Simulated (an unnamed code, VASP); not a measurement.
# Cross-check of Mg2Sn between VASP and the unnamed code

Aim: how closely do two programs agree when they are given the same cell, functional and k mesh? The cell is taken from a series of runs on this material, whose earlier steps may have relaxed, scaled, displaced or heated it; both programs get it as it stands.

Main program and level: unnamed code; plane waves, with VASP 6.6.1 beside it; HSE06.

## Step 1: The starting structure

It takes space group Fm-3m (No. 225, cubic). The conventional cell has a = 6.765 Å, b = 6.765 Å, c = 6.765 Å, α = 90.00°, β = 90.00°, γ = 90.00°. Nearest to Mg lie 4 Sn at 2.93 Å. Nearest to Sn lie 8 Mg at 2.93 Å. Farther neighbours are not listed.

## Step 2: VASP: single point, HSE06

With cell and atoms fixed, the geometry can't cause a difference; cores, projectors, grids and the points listed under the comparison can.

Lines of VASP's logs that name or quote its potential files are left out.

The run reads the wave functions of an earlier VASP run, which isn't shown here.

Input file INCAR:

```
SYSTEM = Mg2Sn
PREC = Accurate
ENCUT = 400
EDIFF = 1E-06
NELM = 100
ISMEAR = -1
SIGMA = 0.03
LREAL = .FALSE.
ALGO = Normal
LHFCALC = .TRUE.
AEXX = 0.25
GGA = PE
HFSCREEN = 0.208
LASPH = .TRUE.
NBANDS = 15
PRECFOCK = Fast
LORBIT = 11
LWAVE = .FALSE.
LCHARG = .FALSE.
KPAR = 8
ISIF = 2
```

Input file POSCAR:

```
Mg2Sn
1.0
    0.0000000000      3.3825000000      3.3825000000
    3.3825000000      0.0000000000      3.3825000000
    3.3825000000      3.3825000000      0.0000000000
Mg Sn
2 1
Direct
    0.2500000000      0.2500000000      0.2500000000
    0.7500000000      0.7500000000      0.7500000000
    0.0000000000      0.0000000000      0.0000000000
```

Input file KPOINTS:

```
Automatic mesh
0
Gamma
6 6 6
0 0 0
```

PAW data sets: Mg and Sn_d (PBE family, release 64).

On the command line:

```
> mpirun -np 8 vasp_std
```

Numbers of over 12 decimals in the logs are rounded to 6 here.

Log:

```text
[banner, memory and clock lines left out]
running    8 mpi-ranks, on    1 nodes
 distrk:  each k-point on    1 cores,    8 groups
 distr:  one band on    1 cores,    1 groups

 POSCAR found type information on POSCAR MgSn
 POSCAR found :  2 types and       3 ions
|                                                                             |
|           W    W    AA    RRRRR   N    N  II  N    N   GGGG   !!!           |
|           W    W   A  A   R    R  NN   N  II  NN   N  G    G  !!!           |
|           W    W  A    A  R    R  N N  N  II  N N  N  G       !!!           |
|           W WW W  AAAAAA  RRRRR   N  N N  II  N  N N  G  GGG   !            |
|           WW  WW  A    A  R   R   N   NN  II  N   NN  G    G                |
|           W    W  A    A  R    R  N    N  II  N    N   GGGG   !!!           |
|                                                                             |
|     For optimal performance we recommend to set                             |
|       NCORE = 2 up to number-of-cores-per-socket                            |
|     NCORE specifies how many cores store one orbital (NPAR=cpu/NCORE).      |
|     This setting can greatly improve the performance of VASP for DFT.       |
|     The default, NCORE=1 might be grossly inefficient on modern             |
|     multi-core architectures or massively parallel machines. Do your        |
|     Unfortunately you need to use the default for GW and RPA                |
|     calculations (for HF NCORE is supported but not extensively tested      |
|     yet).                                                                   |
|                                                                             |

 LDA part: xc-table for (Slater+PW92), standard interpolation
 found WAVECAR, reading the header
 POSCAR, INCAR and KPOINTS ok, starting setup
 FFT: planning ... GRIDC
 FFT: planning ... GRID_SOFT
 FFT: planning ... GRID
 reading WAVECAR
 the WAVECAR file was read successfully
 initial charge from wavefunction
 entering main loop
       N       E                     dE             d eps       ncg     rms          rms(c)
DAV:   1    -0.828589524615E+01   -0.82859E+01   -0.37036E-01   523   0.515E+00    0.826E-01
DAV:   2    -0.828926564843E+01   -0.33704E-02   -0.14416E-02   703   0.104E+00    0.573E-01
DAV:   3    -0.828871714072E+01    0.54851E-03   -0.14622E-03   627   0.347E-01    0.355E-01
DAV:   4    -0.828868972982E+01    0.27411E-04   -0.35841E-04   585   0.104E-01    0.226E-01
DAV:   5    -0.828869659025E+01   -0.68604E-05   -0.54783E-05   600   0.442E-02    0.143E-01
DAV:   6    -0.828869814478E+01   -0.15545E-05   -0.10674E-05   587   0.277E-02    0.882E-02
DAV:   7    -0.828869890227E+01   -0.75750E-06   -0.26453E-06   599   0.149E-02
   1 F= -.82886989E+01 E0= -.82884924E+01  d E =-.412980E-03
```

From OUTCAR (step 2):

```text
ion  position               nearest neighbor table
   1  0.250  0.250  0.250-   3 2.93   3 2.93   3 2.93   3 2.93   2 3.38   2 3.38   2 3.38   2 3.38
                             2 3.38   2 3.38
   2  0.750  0.750  0.750-   3 2.93   3 2.93   3 2.93   3 2.93   1 3.38   1 3.38   1 3.38   1 3.38
                             1 3.38   1 3.38
   3  0.000  0.000  0.000-   2 2.93   2 2.93   2 2.93   1 2.93   2 2.93   1 2.93   1 2.93   1 2.93

  LATTYP: Found a face centered cubic cell.
 ALAT       =     6.7650000000

 Subroutine GETGRP returns: Found 48 space group operations
 (whereof 48 operations were pure point group operations)

The static configuration has the point symmetry O_h .

 Found     16 irreducible k-points:

   k-points           NKPTS =     16   k-points in BZ     NKDIM =    216   number of bands    NBANDS=     15

   dimension x,y,z NGX =    32 NGY =   32 NGZ =   32
   dimension x,y,z NGXF=    64 NGYF=   64 NGZF=   64

   ENCUT  =  400.0 eV  29.40 Ry    5.42 a.u.   7.80  7.80  7.80*2*pi/ulx,y,z

   NELECT =      18.0000    total number of electrons

 k-points in reciprocal lattice and weights: Automatic mesh
   0.00000000  0.00000000  0.00000000       0.005
   0.16666667  0.00000000  0.00000000       0.037
   0.33333333  0.00000000  0.00000000       0.037
   0.50000000  0.00000000  0.00000000       0.019
   0.16666667  0.16666667  0.00000000       0.028
   0.33333333  0.16666667  0.00000000       0.111
   0.50000000  0.16666667  0.00000000       0.111
  -0.33333333  0.16666667  0.00000000       0.111
  -0.16666667  0.16666667  0.00000000       0.056
[...]
-0.33333333  0.33333333  0.16666667       0.111
  -0.33333333  0.50000000  0.16666667       0.056

  exchange ACFDT corr.  =         0.00000000  see jH, gK, PRB 81, 115126

 average (electrostatic) potential at core
       1 -33.9362       2 -33.9362       3 -96.0899

 E-fermi :   4.1415

 k-point     1 :       0.0000    0.0000    0.0000
  band No.  band energies     occupation
    ...
      5     -18.9160      2.00000
      6      -6.0755      2.00000
      7       4.0628      1.86457
      8       4.0628      1.86456
      9       4.0628      1.86456
     10       6.0756      0.00000
     11       6.6485      0.00000
     12       6.6485      0.00000
     13       6.6485      0.00000
     14       8.8458      0.00000
    ...

 k-point     2 :       0.1667    0.0000    0.0000
  band No.  band energies     occupation
    ...
      5     -18.9159      2.00000
      6      -5.8217      2.00000
      7       2.0892      2.00000
      8       3.7390      2.00000
      9       3.7390      2.00000
     10       5.9168      0.00000
     11       7.1085      0.00000
     12       7.1085      0.00000
     13       8.1057      0.00000
     14       9.0615      0.00000
    ...

 k-point     3 :       0.3333    0.0000    0.0000
  band No.  band energies     occupation
    ...
      5     -18.9155      2.00000
      6      -5.1459      2.00000
      7      -0.1950      2.00000
      8       3.3071      2.00000
      9       3.3071      2.00000
     10       5.3674      0.00000
     11       6.9814      0.00000
     12       6.9814      0.00000
     13       8.9292      0.00000
     14       9.9427      0.00000
    ...

  Total       -0.0987110     -0.0987110     -0.0987110      0.0000000     -0.0000000      0.0000000
  in kB       -2.0433030     -2.0433030     -2.0433030      0.0000000     -0.0000000      0.0000000
  external PRESSURE =      -2.0433030 kB  Pullay stress =       0.0000000 kB

  energy-cutoff  :      400.00
  volume of cell :       77.40
      direct lattice vectors                 reciprocal lattice vectors
     0.000000000  3.382500000  3.382500000    -0.147819660  0.147819660  0.147819660
     3.382500000  0.000000000  3.382500000     0.147819660 -0.147819660  0.147819660
     3.382500000  3.382500000  0.000000000     0.147819660  0.147819660 -0.147819660

 POSITION                                       TOTAL-FORCE (eV/Angst)
 -----------------------------------------------------------------------------------
      1.69125      1.69125      1.69125         0.000000      0.000000      0.000000
      5.07375      5.07375      5.07375        -0.000000     -0.000000     -0.000000
      0.00000      0.00000      0.00000         0.000000     -0.000000     -0.000000
 -----------------------------------------------------------------------------------
    total drift:                               -0.000005     -0.000004     -0.000005

  FREE ENERGIE OF THE ION-ELECTRON SYSTEM (eV)
  ---------------------------------------------------
  free  energy   TOTEN  =        -8.2886989023 eV

  energy  without entropy=       -8.2882859220  energy(sigma->0) =       -8.28849241

 total charge
# of ion       s       p       d       tot
------------------------------------------
    1        0.176   0.128   0.019   0.323
    2        0.176   0.128   0.019   0.323
    3        1.139   1.501   9.920  12.560
--------------------------------------------------
tot          1.492   1.758   9.958  13.207

[... 3 further parts left out ...]
```

The PAW data sets were made with PBE, which is usual practice but a small mismatch for other functionals.

## Step 3: unnamed code: single point, HSE06

The unnamed code runs on its default PAW (the set named soft_2) files.

The same cell, functional, mesh and smearing now go to the unnamed code, which takes its cutoff from its data sets.

Input file input.yaml:

```yaml
crystal:
  lattice:
    - [0.0, 3.3825, 3.3825]
    - [3.3825, 0.0, 3.3825]
    - [3.3825, 3.3825, 0.0]
  atoms:
    - { symbol: Mg, position: [0.25, 0.25, 0.25] }
    - { symbol: Mg, position: [0.75, 0.75, 0.75] }
    - { symbol: Sn, position: [0.0, 0.0, 0.0] }
hamiltonian:
  xc: hse06
kpoints:
  mp_grid: { grid: [6, 6, 6] }
scf:
  occupations: { method: fermi_dirac, width: 0.03 }
  convergence: { dr2_threshold: 1.0e-09 }
output:
  eigenstates: { nscf_kmesh: { grid: [12, 12, 12] } }
```

On the command line:

```
> dft run input.yaml --threads 2 --pin off --max-ram 4096MiB --backend cpu --events-out ev --progress --plain --runs-dir out
```

Log:

```text
Engine: dft, aarch64-unknown-linux-gnu
Pseudopotentials: kind: paw
Pseudopotential: Mg, paw, valence charge 10, recommended cutoff 420 eV (normal), Mg.paw
Pseudopotential: Sn, paw, valence charge 14, recommended cutoff 420 eV (normal), Sn.paw
Functional definition: HSE06
  parameter a = 0.25
  parameter omega = 0.11/bohr
  exchange = pbe_x - a*pbe_x_sr(omega) + a*exact_x_sr(omega)
  correlation = pbe_c
Crystal: 3 atoms, lattice volume = 77.400 Å³
Basis set: ecut = 420 eV, 1459 PW (Γ)
Bands: 21, of which v1, the nominal top of the filled ones, is band 17 counted from 1 (16 counted from 0)
Symmetry: 48 space group operations
Space group: Fm-3m (ITA 225), of the structure as read, at distance tolerance 4.3e-5 Å
k-points: 16 of 216
Non-local potential: Mg, projectors of the file, l = 0: 3, l = 1: 2, l = 2: 1
Non-local potential: Sn, projectors of the file, l = 0: 2, l = 1: 2, l = 2: 2, l = 3: 2
PAW form: soft (Blöchl's): semilocal exchange-correlation on the pseudo side does not see the compensation charge
PAW frozen core: Mg, regenerated for the run's functional, and the local potential with it (the file was generated under x = pbe(κ = 0.804, μ = 0.219515), c = pbe(β = 0.066725))
PAW frozen core: Sn, regenerated for the run's functional, and the local potential with it (the file was generated under x = pbe(κ = 0.804, μ = 0.219515), c = pbe(β = 0.066725))
PAW one-centre angular grid: Mg, 110 points (default); XC on 96 Gauss nodes
PAW one-centre angular grid: Sn, 590 points (default); XC on 64 Gauss nodes
Initial density: superposition of atomic densities (neutral atoms: chi_scale 0, normalization atom), corrected by the library's trained network
Initial wavefunctions: pseudopotential atomic-orbital guess
Functional: x = pbe(κ = 0.804, μ = 0.219515), c = pbe(β = 0.066725), warm-up for x = pbe(κ = 0.804, μ = 0.219515) + 0.25 (exact − pbe) at short range (hse, ω = 0.207870 Å⁻¹), c = pbe(β = 0.066725); HSE06 as pw.x's `hse` composes it (authors' and Libxc's form: `xc: wpbeh`)
SCF iter   1: F=—  HF=-9872.361994 eV  |F-HF|=—  |Δ(HF+E_count)|=         —  Δρ=2.93e-3  dr2=1.64e-2  ethr=1.77e-3  ⟨swp⟩=10.4  Hψ=1496  notcnv=0
preconditioner: auto → none  [insulator: Δε(μ)=0.218 eV  Ē_g=6.729 eV  σ=0.030 eV  W_gap=0.95  n_scr=14 (ndim 8)  ℏωp=11.9 eV  f_vac=0.042  D(μ)=0.06/eV (n_scr^D=0)]
iter 2 solved again at ethr=2.79e-6 eV; its pass at ethr=4.83e-5 eV (dr2=9.50e-4 eV) is discarded
SCF iter   2: F=—  HF=-9872.358591 eV  |F-HF|=—  |Δ(HF+E_count)|=   3.40e-3  Δρ=1.01e-3  dr2=9.40e-4  ethr=2.79e-6  ⟨swp⟩=3.9  Hψ=1585  notcnv=0  defer=4
SCF iter   3: F=—  HF=-9872.358614 eV  |F-HF|=—  |Δ(HF+E_count)|=   2.24e-5  Δρ=5.05e-4  dr2=1.74e-4  ethr=2.76e-6  ⟨swp⟩=3.1  Hψ=705  notcnv=0  defer=1
SCF iter   4: F=—  HF=-9872.358646 eV  |F-HF|=—  |Δ(HF+E_count)|=   3.20e-5  Δρ=1.00e-4  dr2=5.93e-6  ethr=5.12e-7  ⟨swp⟩=4.1  Hψ=744  notcnv=0  defer=1
SCF iter   5: F=—  HF=-9872.358649 eV  |F-HF|=—  |Δ(HF+E_count)|=   3.13e-6  Δρ=1.02e-5  dr2=6.19e-8  ethr=1.74e-8  ⟨swp⟩=3.7  Hψ=766  notcnv=0
SCF iter   6: F=—  HF=-9872.358649 eV  |F-HF|=—  |Δ(HF+E_count)|=   1.66e-7  Δρ=2.70e-6  dr2=8.21e-9  ethr=1.82e-10  ⟨swp⟩=4.7  Hψ=1102  notcnv=0
SCF iter   7: F=-9872.358649 eV  HF=-9872.358649 eV  |F-HF|=1.60e-10  |Δ(HF+E_count)|=   1.66e-9  Δρ=3.47e-7  dr2=7.30e-11  ethr=2.42e-11  ⟨swp⟩=4.0  Hψ=728  notcnv=0
SCF 1 converged in 7 iterations: F = -9872.358649 eV  dr2 = 7.30e-11
  greatest PAW one-centre occupation: 1.000 electrons in one spin orbital (limit 2), on the Mg atom at site 1 (counted from 0), in its partial waves of l = 0
Initial density: handed on by an earlier stage of this run
Initial wavefunctions: those handed on with the density
Functional: x = pbe(κ = 0.804, μ = 0.219515) + 0.25 (exact − pbe) at short range (hse, ω = 0.207870 Å⁻¹), c = pbe(β = 0.066725); HSE06 as pw.x's `hse` composes it (authors' and Libxc's form: `xc: wpbeh`)
Exchange kernel: α = 0.2500, screened, ω = 0.2079 Å⁻¹, Wigner–Seitz truncation, v(0) = 1046.9186 eV·Å³, q-mesh 6×6×6, nearest image of the exchange supercell L = 28.70 Å, pair-density grid 18×18×18, without the augmentation charges, whose exchange is taken in its separable form by FFT convolution over the k-point mesh (sized by the pseudopotential files, 27×27×27 at the most), smooth part of the exact exchange by density-matrix convolution
Frozen-core exchange: fock
iter 1 solved again at ethr=2.81e-5 eV; its pass at ethr=1.00e-1 eV (dr2=9.55e-3 eV) is discarded
SCF iter   1: F=—  HF=-9877.224541 eV  |F-HF|=—  |Δ(HF+E_count)|=         —  Δρ=4.62e-3  dr2=1.20e-2  ethr=2.81e-5  ⟨swp⟩=4.8  Hψ=1961  notcnv=0
preconditioner: auto → none  [insulator: Δε(μ)=0.166 eV  Ē_g=7.689 eV  σ=0.030 eV  W_gap=0.88  n_scr=14 (ndim 8)  ℏωp=11.9 eV  f_vac=0.034  D(μ)=0.10/eV (n_scr^D=0)]
SCF iter   2: F=—  HF=-9877.218932 eV  |F-HF|=—  |Δ(HF+E_count)|=   5.61e-3  Δρ=1.40e-3  dr2=1.43e-3  ethr=2.81e-5  ⟨swp⟩=4.0  Hψ=983  notcnv=0
SCF iter   3: F=—  HF=-9877.224984 eV  |F-HF|=—  |Δ(HF+E_count)|=   6.05e-3  Δρ=9.25e-4  dr2=4.71e-4  ethr=2.08e-6  ⟨swp⟩=4.9  Hψ=978  notcnv=0
SCF iter   4: F=—  HF=-9877.224872 eV  |F-HF|=—  |Δ(HF+E_count)|=   1.11e-4  Δρ=2.38e-4  dr2=4.63e-5  ethr=1.29e-6  ⟨swp⟩=2.0  Hψ=609  notcnv=0
SCF iter   5: F=-9877.224981 eV  HF=-9877.224982 eV  |F-HF|=5.32e-7  |Δ(HF+E_count)|=   1.09e-4  Δρ=7.01e-5  dr2=3.37e-6  ethr=9.25e-8  ⟨swp⟩=4.1  Hψ=748  notcnv=0
SCF 2 stopped early in 5 iterations: F = -9877.224981 eV  dr2 = 3.37e-6
hybrid outer 1: dexx = +6.854e-3 eV, tail = 5.75e-5 eV
Exchange kernel: α = 0.2500, screened, ω = 0.2079 Å⁻¹, Wigner–Seitz truncation, v(0) = 1046.9186 eV·Å³, q-mesh 6×6×6, nearest image of the exchange supercell L = 28.70 Å, pair-density grid 18×18×18, without the augmentation charges, whose exchange is taken in its separable form by FFT convolution over the k-point mesh (sized by the pseudopotential files, 27×27×27 at the most), smooth part of the exact exchange by density-matrix convolution
Frozen-core exchange: fock
SCF iter   1: F=—  HF=-9877.224698 eV  |F-HF|=—  |Δ(HF+E_count)|=         —  Δρ=3.72e-5  dr2=5.04e-7  ethr=8.46e-7  ⟨swp⟩=4.8  Hψ=764  notcnv=0
preconditioner: auto → none  [insulator: Δε(μ)=0.191 eV  Ē_g=7.682 eV  σ=0.030 eV  W_gap=0.92  n_scr=14 (ndim 8)  ℏωp=11.9 eV  f_vac=0.034  D(μ)=0.07/eV (n_scr^D=0)]
SCF iter   2: F=—  HF=-9877.224699 eV  |F-HF|=—  |Δ(HF+E_count)|=   9.16e-7  Δρ=9.54e-6  dr2=1.06e-7  ethr=1.36e-9  ⟨swp⟩=4.7  Hψ=1108  notcnv=0
iter 3 solved again at ethr=1.62e-11 eV; its pass at ethr=2.50e-10 eV (dr2=5.49e-9 eV) is discarded
SCF iter   3: F=—  HF=-9877.224699 eV  |F-HF|=—  |Δ(HF+E_count)|=   2.66e-8  Δρ=3.82e-6  dr2=8.49e-9  ethr=1.62e-11  ⟨swp⟩=3.6  Hψ=1489  notcnv=0  defer=1
SCF iter   4: F=—  HF=-9877.224699 eV  |F-HF|=—  |Δ(HF+E_count)|=   4.87e-8  Δρ=1.62e-6  dr2=1.04e-9  ethr=1.61e-11  ⟨swp⟩=4.4  Hψ=910  notcnv=0  defer=1
SCF iter   5: F=-9877.224699 eV  HF=-9877.224699 eV  |F-HF|=5.28e-11  |Δ(HF+E_count)|=  3.64e-12  Δρ=5.78e-7  dr2=1.59e-10  ethr=2.92e-12  ⟨swp⟩=3.1  Hψ=785  notcnv=0
SCF 3 converged in 5 iterations: F = -9877.224699 eV  dr2 = 1.59e-10
hybrid outer 2: dexx = +2.685e-7 eV, tail = 1.80e-8 eV, Δε = 2.21e-3 eV (about 8.27e-5 eV left of the loop's levels)
NSCF: frozen V_eff on 72 k-points
hybrid SCF converged: 2 outer / 10 inner (+7 warm-up), last move |dexx| = 2.68e-7 eV, tail = 1.80e-8 eV
Stability not checked: this state was not tested for a lower state beside it, because the functional holds exact exchange (a hybrid, or Hartree-Fock), whose exchange loop this test does not read (fock_operator; see scf.lower_state_search)
Free energy (F): -9877.224699 eV
Frozen-core exchange: fock
Harris-Foulkes:  -9877.224699 eV  (|F-HF|=5.28e-11)
Internal energy: -9877.224419 eV  (E = F + TS)
E sigma→0 (E₀):  -9877.224559 eV
Entropy (-TS):   -0.000280 eV (-0.093 meV/atom)
Fermi energy:    6.901936 eV
--- Per-component energies (eV) ---
  E_band       = -921.901753
  E_kinetic    = 338.882752
  E_local      = -4390.825605  (includes V_loc(G=0)·N_el)
  E_nonlocal   = 156.681367
  E_hartree    = 1828.491081
  E_xc         = -347.458346
  E_vxc        = -136.982850  (∫ρ·V_xc dr)
  E_exx        = -138.553000  (= α·E_x^exact, valence–valence)
  E_paw        = -4682.423365  (= ΣΔE_a)
  E_vpaw       = -269.533909  (= ΣTr[D̂ρ^β])
  E_aug_tail   = -0.000009  (compensation charges beyond the density's cutoff)
  E_ewald      = -2642.208405
  E_core_change = 0.189111  (= ΣΔE_core)
  E_smearing   = -0.000280  (= −TS)
  E_closure    = 0.000000  (closes the sum)
  Σ components = -9877.224699   (vs F -9877.224699, Δ=0.00e0)
--- Band table (eV; the first three rows and the last of 16) ---
  k-point 0: bands = [... 13 lower, -3.3261, 6.8066, 6.8066, 6.8066, 8.8394, 9.4100, 9.4100, 9.4100]
  k-point 1: bands = [... 13 lower, -3.0717, 4.8406, 6.4852, 6.4852, 8.6869, 9.8681, 9.8681, 10.8701]
  k-point 2: bands = [... 13 lower, -2.3949, 2.5601, 6.0552, 6.0552, 8.1416, 9.7369, 9.7369, 11.6871]
  k-point 15: bands = [... 13 lower, -1.2459, 2.1373, 3.3189, 3.9867, 8.8059, 8.8352, 11.9929, 12.0116]
```

It took 12 min on 2 threads of Arm Neoverse V1, shared host; peak memory 2.1 GiB.

## Step 4: Differences

Known differences besides the potentials themselves: exact exchange at q = 0 is treated differently, which shows on coarse meshes; VASP keeps PBE cores, the unnamed code makes them for the functional; the data sets hold 34 valence electrons in the unnamed code (on its default PAW (the set named soft_2) files) and 18 in VASP; the cutoff is 420 eV in the unnamed code and 400 eV in VASP; VASP takes a coarser grid for exact exchange (PRECFOCK = Fast). Total energies have different zeros and are not compared.

Both answers:

| quantity | unnamed code | VASP | difference |
| --- | --- | --- | --- |
| gap on the k mesh (eV) | 0.191 | 0.157 | +0.033 |

A gap on the mesh is an upper bound, since the band edges may lie between its points.

## Step 5: Summary of results

| Property | Result |
| --- | --- |
| difference in gap on the k mesh (single point, HSE06) | 0.033 eV |

**Reading.** The difference in gap on the k mesh is 0.033 eV (single point, HSE06), within the 0.08 eV picked in this series as the mark of a large difference. The data sets hold unlike numbers of valence electrons (34 in the unnamed code and 18 in VASP), so part of the differences may come from the potentials. Such differences can come from data sets, numerical settings and the points named under the comparisons, not from the functional's error against experiment.

[Lines on the potential files, build, host, timing and source positions are cut from VASP's logs without a mark.]

[Logs are printed without paths, hosts, clocks, repeated set-up lines and the standing remarks that a program may print on its own settings, such as how far it seeks lower states.]

[Hosts, paths, dates, database ids (printed as entryN), source tags and the programs' standing remarks are cut or masked in the printed files.]

[VASP runs that did not converge can be left out without a line of their own.]
